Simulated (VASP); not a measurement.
# WC (Qusongite): energy above the lowest point against volume scale, fitted and tested on a withheld row

System: WC (Qusongite), 1 W and 1 C in the cell, space group P-6m2. From the study “WC (Qusongite) with PBEsol: from relaxation to properties”.

Method: PBEsol; plane waves and PAW (W, C) (VASP 6.6.1). Settings shared by all rows: PAW datasets (W, C), PAW release PBE 64, 9×9×8 k-mesh, ENCUT 520 eV, ISMEAR 0, SIGMA 0.05 eV. Spin-orbit coupling is left out, and with elements this heavy it would split and shift bands near the Fermi level. The k-sampling is coarse for a metal, so the Fermi level, pressures and the shape of the cell carry errors. Modes at Γ alone can't show that the crystal is stable at other wave vectors. No search among competing phases was made, and a listed structure need not be the one stable at ambient conditions. All values are for a static lattice at zero temperature.

Computed values, one withheld:

```csv
volume scale,energy above the lowest point (meV/atom)
0.94,55.25
0.96,23.75
0.98,5.82
1,0.00
1.02,5.07
1.04,?
1.06,43.82
```

Q: What energy above the lowest point should the row at volume scale = 1.04 hold? Fit a suitable law to the other rows.

**Law.** Energy against volume follows the Birch–Murnaghan form, which is a polynomial in the Eulerian strain: third order, a cubic in t = (V/1)^(−2/3) − 1. In symbols, E = c0 + c1 t + c2 t² + c3 t³, with energy above the lowest point in meV/atom.

**Fit.** Least squares on 6 rows gives c0 = -0.015889, c1 = 12.567, c2 = 30683.5 and c3 = 4180.65.

```csv
volume scale,t,computed,fit,computed − fit
0.94,0.042113,55.25,55.243,0.007
0.96,0.027588,23.75,23.772,-0.022
0.98,0.01356,5.82,5.806,0.014
1,0,0.00,-0.016,0.016
1.02,-0.013115,5.07,5.088,-0.018
1.06,-0.038101,43.82,43.817,0.003
```

The slope vanishes at t = -2.05e-4, so the minimum lies at V = 1 × (1 + t)^(−3/2) = 1.

Shape and fractional positions are held, so this modulus can lie above that of a cell free to relax.

**Prediction.** At volume scale = 1.04, t = -0.025808, so the law predicts 20.025 meV/atom. The computed value is 20.01 meV/atom, 0.015 below the prediction. The row lies between fitted rows, so this is an interpolation. The miss is about equal to the rms residual of the fit, 0.015.

Measured cost of this study's runs, whether or not they are used above (VASP, SCF, PBEsol, WC, 2 atoms, k-mesh 9×9×8, cutoff 520 eV): 5 runs, 5.4 to 7.2 s each, on 2 MPI ranks of Intel Xeon Platinum 8488C (Sapphire Rapids), shared host.

[Lines on the potential files, build, host, timing and source positions are cut from VASP's logs without a mark.]

[Logs are printed without paths, hosts, clocks, repeated set-up lines and the standing remarks that a program may print on its own settings, such as how far it seeks lower states.]

[Hosts, paths, dates, database ids (printed as entryN), source tags and the programs' standing remarks are cut or masked in the printed files.]

[A measured line is paired with the nearest computed mode of its activity, which favours agreement.]

[In band tables of VASP the shares of atoms and orbitals are scaled to a sum of 1 inside the atoms' spheres.]
